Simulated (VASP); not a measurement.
# NaCo2O3 (P1) in VASP: single point with r2SCAN

Aim: the single point of NaCo2O3 with r2SCAN.

All numbers are computed with VASP 6.6.1; they aren't measurements. Logs are shortened: lines on timing, memory, paths and dates and some standing lists are left out, and cuts for length are marked.

### 1 The cell of the first run

The typed cell holds 12 atoms: a = 5.188 Å, b = 5.899 Å, c = 5.901 Å, α = 60.32°, β = 89.62°, γ = 89.59°.

### 2 Single point, r2SCAN, collinear spin, ferromagnetic start

Contents of POSCAR:

```
NaCo2O3
1.0
    5.1878132373      0.0000000000      0.0000000000
    0.0418202113      5.8988529047      0.0000000000
    0.0393495790      2.9217917355      5.1265462829
Co Na O
4 2 6
Direct
    0.0093722306      0.9930230138      0.6708527755
    0.5103775495      0.0080776658      0.3287566261
    0.5093286592      0.6708918162      0.9930562368
    0.0103097886      0.3286893878      0.0080728089
    0.4906603937      0.3260005503      0.6736471321
    0.9906152029      0.6735594180      0.3259755801
    0.8864320019      0.6644153136      0.9433338405
    0.3865280147      0.9433001103      0.6643644686
    0.8875935322      0.0549623820      0.3373266402
    0.3874976304      0.3373934169      0.0548588131
    0.9765101425      0.2781699425      0.7216238807
    0.4765718538      0.7215169828      0.2781301973
```

Contents of INCAR.step1:

```
PREC = Accurate
ENCUT = 520
ISMEAR = -1
SIGMA = 0.02
LREAL = False
LASPH = True
NELM = 150
ISPIN = 2
MAGMOM = 3.5 3.5 3.5 3.5 0 0 0 0 0 0 0 0
LMAXMIX = 4
NBANDS = 59
GGA = PE
ALGO = Normal
EDIFF = 1E-4
LWAVE = True
LCHARG = False
KPAR = 4
```

Contents of INCAR.step2:

```
PREC = Accurate
ENCUT = 520
EDIFF = 1E-6
ISMEAR = -1
SIGMA = 0.02
LREAL = False
LASPH = True
NELM = 150
ALGO = Normal
ISIF = 2
LWAVE = False
LCHARG = True
ISPIN = 2
MAGMOM = 3.5 3.5 3.5 3.5 0 0 0 0 0 0 0 0
LORBIT = 11
LMAXMIX = 4
METAGGA = R2SCAN
LMIXTAU = True
LVHAR = True
NBANDS = 59
ISTART = 1
KPAR = 4
```

Contents of KPOINTS:

```
Automatic mesh
0
Gamma
  4 4 4
```

Potentials or basis: VASP PAW PBE potentials, release 64 (Co, Na_pv, O).

The run is started by

```console
$ cat potpaw_PBE.64/Co/POTCAR potpaw_PBE.64/Na_pv/POTCAR potpaw_PBE.64/O/POTCAR > POTCAR
$ cp INCAR.step1 INCAR
$ mpirun -np 4 vasp_std > vasp.out
$ cp INCAR.step2 INCAR
$ mpirun -np 4 vasp_std > vasp.out
```

OUTCAR:

```text
PREC = Accurate
   ENCUT = 520
   EDIFF = 1E-6
   ISMEAR = -1
   LREAL = False
   LASPH = True
   NELM = 150
   ISIF = 2
   ISPIN = 2
   LORBIT = 11
   METAGGA = R2SCAN
   ISTART = 1

 ion  position               nearest neighbor table
   1  0.009  0.993  0.671-  11 1.86   7 1.91   9 1.93   8 1.98
   2  0.510  0.008  0.329-  12 1.87  10 1.92   8 1.93   9 1.98
   3  0.509  0.671  0.993-  12 1.85   8 1.91  10 1.93   7 1.98
   4  0.010  0.329  0.008-  11 1.87   9 1.92   7 1.93  10 1.98
   5  0.491  0.326  0.674-  10 2.34  12 2.35   8 2.35
   6  0.991  0.674  0.326-   9 2.34  11 2.35   7 2.35
   7  0.886  0.664  0.943-   1 1.91   4 1.93   3 1.98   6 2.35
   8  0.387  0.943  0.664-   3 1.91   2 1.93   1 1.98   5 2.35
   9  0.888  0.055  0.337-   4 1.92   1 1.93   2 1.98   6 2.34
  10  0.387  0.337  0.055-   2 1.92   3 1.93   4 1.98   5 2.34
  11  0.977  0.278  0.722-   1 1.86   4 1.87   6 2.35
  12  0.477  0.722  0.278-   3 1.85   2 1.87   5 2.35

  LATTYP: Found a triclinic cell.
 ALAT       =     5.8990011461
 B/A-ratio  =     1.0049615327
 C/A-ratio  =     0.8794392659
 COS(alpha) =     0.0004167544
 COS(beta)  =     0.0070893716
 COS(gamma) =     0.5021708283

  Lattice vectors:

 A1 = (  -0.0418202113,  -5.8988529047,   0.0000000000)
 A2 = (  -0.0024706323,  -2.9770611692,   5.1265462829)
 A3 = (  -5.1878132373,   0.0000000000,   0.0000000000)

Analysis of symmetry for initial positions (statically):
=====================================================================
 Subroutine PRICEL returns:
 Original cell was already a primitive cell.

 Routine SETGRP: Setting up the symmetry group for a
 triclinic supercell.

 Subroutine GETGRP returns: Found  1 space group operations
 (whereof  1 operations were pure point group operations)
 out of a pool of  2 trial point group operations.

The static configuration has the point symmetry C_1 .

Analysis of symmetry for dynamics (positions and initial velocities):
=====================================================================
 Subroutine PRICEL returns:
 Original cell was already a primitive cell.

 Routine SETGRP: Setting up the symmetry group for a
 triclinic supercell.

 Subroutine GETGRP returns: Found  1 space group operations
 (whereof  1 operations were pure point group operations)
 out of a pool of  2 trial point group operations.

The dynamic configuration has the point symmetry C_1 .

Analysis of structural, dynamic, and magnetic symmetry:
=====================================================================
 Subroutine PRICEL returns:
 Original cell was already a primitive cell.

 Routine SETGRP: Setting up the symmetry group for a
 triclinic supercell.

 Subroutine GETGRP returns: Found  1 space group operations
 (whereof  1 operations were pure point group operations)
 out of a pool of  2 trial point group operations.

The overall configuration has the point symmetry C_1 .

 Subroutine INISYM returns: Found  1 space group operations
 (whereof  1 operations are pure point group operations),
 and found     1 'primitive' translations

----------------------------------------------------------------------------------------

                                     Primitive cell

  volume of cell :     156.8833

  direct lattice vectors                    reciprocal lattice vectors
     5.187813237  0.000000000  0.000000000     0.192759445 -0.001366578 -0.000700695
     0.041820211  5.898852905  0.000000000     0.000000000  0.169524485 -0.096617725
     0.039349579  2.921791735  5.126546283     0.000000000  0.000000000  0.195063098

  length of vectors
     5.187813237  5.899001146  5.900838256     0.192765563  0.195124411  0.195063098

  position of ions in fractional coordinates (direct lattice)
     0.009372231  0.993023014  0.670852776
     0.510377549  0.008077666  0.328756626
     0.509328659  0.670891816  0.993056237
     0.010309789  0.328689388  0.008072809
     0.490660394  0.326000550  0.673647132
     0.990615203  0.673559418  0.325975580
     0.886432002  0.664415314  0.943333841
     0.386528015  0.943300110  0.664364469
     0.887593532  0.054962382  0.337326640
     0.387497630  0.337393417  0.054858813
     0.976510142  0.278169942  0.721623881
     0.476571854  0.721516983  0.278130197

[... 85 lines left out ...]
   NELM   =    150;   NELMIN=  2; NELMDL=  0     # of ELM steps
   EDIFF  = 0.1E-05   stopping-criterion for ELM
   LREAL  =      F    real-space projection
   EDIFFG = 0.1E-04   stopping-criterion for IOM
   NSW    =      0    number of steps for IOM
   IBRION =     -1    ionic relax: 0-MD 1-quasi-New 2-CG
   NFREE  =      0    steps in history (QN), initial steepest desc. (CG)
   ISIF   =      2    stress and relaxation
   ISYM   =      2    0-nonsym 1-usesym 2-fastsym
   POTIM  = 0.5000    time-step for ionic-motion
   TEBEG  =    0.0;   TEEND  =   0.0 temperature during run
   PSTRESS=    0.0 pullay stress
   NELECT =      86.0000    total number of electrons
   NUPDOWN=      -1.0000    fix difference up-down
   EMIN   =  10.00;   EMAX   =-10.00  energy-range for DOS
   EFERMI =   0.00;   METHOD = LEGACY
   ISMEAR =    -1;   SIGMA  =   0.02  broadening in eV -4-tet -1-fermi 0-gaus
   EFERMI_NEDOS =   21; number of points for ismear=-14 and -15
   IALGO  =     38    algorithm
   IMIX   =      4    mixing-type and parameters
     AMIX     =   0.40;   BMIX     =  1.00
     AMIX_MAG =   1.60;   BMIX_MAG =  1.00
  volume/ion in A,a.u.               =      13.07        88.23
  Fermi-wavevector in a.u.,A,eV,Ry     =   1.339827  2.531906 24.424313  1.795136
  Thomas-Fermi vector in A             =   2.468188
   LORBIT       =     11    0 simple, 1 ext, 2 COOP (PROOUT), +10 PAW based schemes
   METAGGA = R2SCAN    functional components
   LHFCALC =     F    Hartree Fock is set to
   AEXX    =    0.0000 exact exchange contribution
   IVDW    =     0    specifies the selected vdW correction
   LEPSILON=     F    determine dielectric tensor
   LRPA    =     F    only Hartree local field effects (RPA)
 spin polarized calculation
  energy-cutoff  :      520.00
  volume of cell :      156.88
 maximum number of plane-waves:      4244
 NGX is ok and might be reduce to    40
   NGX = 19   NGY = 21   NGZ = 21

 number of electron      86.0000016 magnetization      13.9999996

 Free energy of the ion-electron system (eV)
  ---------------------------------------------------
  ext. energy  EPLUGINS =         0.00000000
  ---------------------------------------------------
  free energy    TOTEN  =      -111.80566989 eV

  energy without entropy =     -111.80289048  energy(sigma->0) =     -111.80428019

 E-fermi :   3.4321     XC(G=0): -10.5367

 val. band max:        3.4217814034   @ k =   0.2500   0.0000  -0.0000
 cond. band min:       3.4534628359   @ k =   0.0000  -0.2500   0.2500
 fundamental gap:      0.0316814325
 Fermi energy:         3.4320819767

 spin component 1

 k-point     1 :       0.0000    0.0000    0.0000
  band No.  band energies     occupation
      1     -20.4440      1.00000
      2     -20.4294      1.00000
      3     -20.4286      1.00000
      4     -20.4233      1.00000
      5     -20.4107      1.00000
      6     -20.4060      1.00000
[... 1381 lines left out ...]
     54      10.0794      0.00000
     55      10.4244      0.00000

 [... further k-points ...]

 spin component 2

 k-point     1 :       0.0000    0.0000    0.0000
  band No.  band energies     occupation
      1     -20.4421      1.00000
      2     -20.4250      1.00000
      3     -20.4241      1.00000
      4     -20.4187      1.00000
      5     -20.4052      1.00000
      6     -20.4041      1.00000
[... 1381 lines left out ...]
     54      10.8048      0.00000
     55      11.1070      0.00000

 [... further k-points ...]

 [bands above 55 left out]

------------------------ aborting loop because EDIFF is reached ----------------------------------------

  FORCE on cell =-STRESS in cart. coord.  units (eV):
  Direction    XX          YY          ZZ          XY          YZ          ZX
  --------------------------------------------------------------------------------------
  -------------------------------------------------------------------------------------
  Total       -4.1802204     -3.3126788     -3.6676062     -0.2004685      0.3059906     -0.1013544
  in kB      -42.6906712    -33.8308675    -37.4555771     -2.0472932      3.1249412     -1.0350861
  external PRESSURE =     -37.9923719 kB  Pullay stress =       0.0000000 kB

 VOLUME and BASIS-vectors are now :
 -----------------------------------------------------------------------------
  energy-cutoff  :      520.00
  volume of cell :      156.88
      direct lattice vectors                 reciprocal lattice vectors
     5.187813237  0.000000000  0.000000000     0.192759445 -0.001366578 -0.000700695
     0.041820211  5.898852905  0.000000000     0.000000000  0.169524485 -0.096617725
     0.039349579  2.921791735  5.126546283     0.000000000  0.000000000  0.195063098

 POSITION                                       TOTAL-FORCE (eV/Angst)
 -----------------------------------------------------------------------------------
      0.11655      7.81779      3.43916         0.009450     -0.041340      0.003221
      2.66102      1.00821      1.68539         0.003101      0.008282     -0.002076
      2.70944      6.85900      5.09095         0.009194     -0.018607     -0.035212
      0.06755      1.96248      0.04139         0.003493      0.003593      0.006915
      2.58560      3.89129      3.45348        -0.027270     -0.015622      0.018499
      5.18012      4.92566      1.67113        -0.026394      0.009805     -0.022622
      4.66355      6.67551      4.83604         0.010987     -0.010784      0.003101
      2.07083      7.50552      3.40590         0.010722     -0.002149     -0.013019
      4.62024      1.30981      1.72932         0.000491      0.015119     -0.009613
      2.02653      2.15052      0.28124         0.001034     -0.002920      0.019426
      5.10598      3.74932      3.69944         0.002392      0.035385     -0.000315
      2.51348      5.06876      1.42585         0.002800      0.019238      0.031694
 -----------------------------------------------------------------------------------
    total drift:                               -0.014115      0.000416     -0.000738

  FREE ENERGIE OF THE ION-ELECTRON SYSTEM (eV)
  ---------------------------------------------------
  free  energy   TOTEN  =      -111.8056698899 eV

  energy  without entropy=     -111.8028904831  energy(sigma->0) =     -111.80428019

 total charge

# of ion       s       p       d       tot
------------------------------------------
    1        0.395   0.524   7.031   7.950
    2        0.391   0.515   7.035   7.941
    3        0.396   0.525   7.030   7.951
    4        0.391   0.516   7.034   7.941
    5        0.045   5.989   0.000   6.034
    6        0.045   5.989   0.000   6.034
    7        1.556   3.473   0.000   5.029
    8        1.556   3.473   0.000   5.029
    9        1.555   3.474   0.000   5.029
   10        1.555   3.474   0.000   5.029
   11        1.559   3.453   0.000   5.011
   12        1.559   3.453   0.000   5.011
--------------------------------------------------
tot         11.002  34.858  28.130  73.990

 magnetization (x)

# of ion       s       p       d       tot
------------------------------------------
    1        0.023   0.072   2.764   2.859
    2        0.023   0.071   2.753   2.847
    3        0.023   0.072   2.765   2.860
    4        0.023   0.071   2.753   2.847
    5        0.001  -0.000   0.000   0.001
    6        0.001  -0.000   0.000   0.001
    7        0.021   0.322   0.000   0.344
    8        0.021   0.322   0.000   0.344
    9        0.021   0.318   0.000   0.339
   10        0.021   0.318   0.000   0.339
   11        0.016   0.353   0.000   0.369
   12        0.016   0.353   0.000   0.369
--------------------------------------------------
tot          0.213   2.271  11.035  13.519
```

Run time: 9.6 min. Hardware: 4 MPI ranks of Intel Xeon 6975P-C (Granite Rapids), shared host; peak memory 0.7 GiB.

Results:

```
Free energy                                           : -111.8057 eV
Pressure                                              : -3.8 GPa
Largest force                                         : 0.043 eV/Å
Band gap on the k mesh                                : zero (filled and empty bands overlap)
Net moment                                            : 14.00 μB per cell
Site moments                                          : Co +2.86, +2.85 (each value once); Na +0.00; O +0.34, +0.37 (each value once) μB
Valence electrons inside the program's atomic spheres : Co 7.95, 7.94 (each value once); Na 6.03; O 5.03, 5.01 (each value once)
```

Forces in eV/Å, atoms in the order of the input:
```
Co   0.009 -0.041  0.003
Co   0.003  0.008 -0.002
Co   0.009 -0.019 -0.035
Co   0.003  0.004  0.007
Na  -0.027 -0.016  0.018
Na  -0.026  0.010 -0.023
O    0.011 -0.011  0.003
O    0.011 -0.002 -0.013
O    0.000  0.015 -0.010
O    0.001 -0.003  0.019
O    0.002  0.035  0.000
O    0.003  0.019  0.032
```

Levels at points of the mesh, in eV from the Fermi level:
Spin up:
| k point | band 48 | band 49 | band 50 | band 51 | band 52 | band 53 |
| --- | --- | --- | --- | --- | --- | --- |
| (0.00, 0.00, 0.00) | -0.69 | -0.41 | -0.38 | 1.62 | 6.87 | 7.19 |
| (0.50, 0.00, 0.00) | -0.74 | -0.72 | -0.71 | 3.85 | 3.85 | 7.37 |
| (0.00, 0.50, 0.00) | -0.97 | -0.80 | -0.74 | 3.86 | 4.18 | 6.53 |
| (0.50, 0.50, 0.00) | -1.17 | -1.02 | -1.01 | 5.04 | 5.07 | 5.58 |
| (0.00, 0.00, 0.50) | -0.97 | -0.80 | -0.74 | 3.86 | 4.17 | 6.53 |
| (0.50, 0.00, 0.50) | -1.17 | -1.02 | -1.01 | 5.04 | 5.07 | 5.58 |
| (0.00, 0.50, 0.50) | -1.16 | -0.81 | -0.63 | 3.81 | 4.22 | 6.50 |
| (0.50, 0.50, 0.50) | -1.19 | -1.10 | -1.10 | 5.21 | 5.21 | 5.40 |
Spin down:
```tsv
k point	band 34	band 35	band 36	band 37	band 38	band 39
(0.00, 0.00, 0.00)	-0.61	-0.57	0.12	0.13	0.32	0.70
(0.50, 0.00, 0.00)	-0.56	-0.28	-0.28	0.18	0.18	0.75
(0.00, 0.50, 0.00)	-0.74	-0.62	-0.17	0.11	0.30	1.04
(0.50, 0.50, 0.00)	-0.66	-0.40	-0.40	0.12	0.12	1.20
(0.00, 0.00, 0.50)	-0.74	-0.62	-0.17	0.11	0.30	1.04
(0.50, 0.00, 0.50)	-0.66	-0.40	-0.40	0.12	0.12	1.20
(0.00, 0.50, 0.50)	-0.69	-0.57	-0.24	0.07	0.38	1.22
(0.50, 0.50, 0.50)	-0.65	-0.36	-0.36	0.10	0.10	1.24
```

Caveat: the cell stands under tension; the PAW data sets were made with another functional, which shifts forces and pressure a little; semilocal functionals often make such compounds metallic where correlation or magnetic order opens a gap, which also shifts bond lengths. With open d or f shells a metallic result of r2SCAN can be an artefact of self-interaction; +U or a hybrid may open a gap.
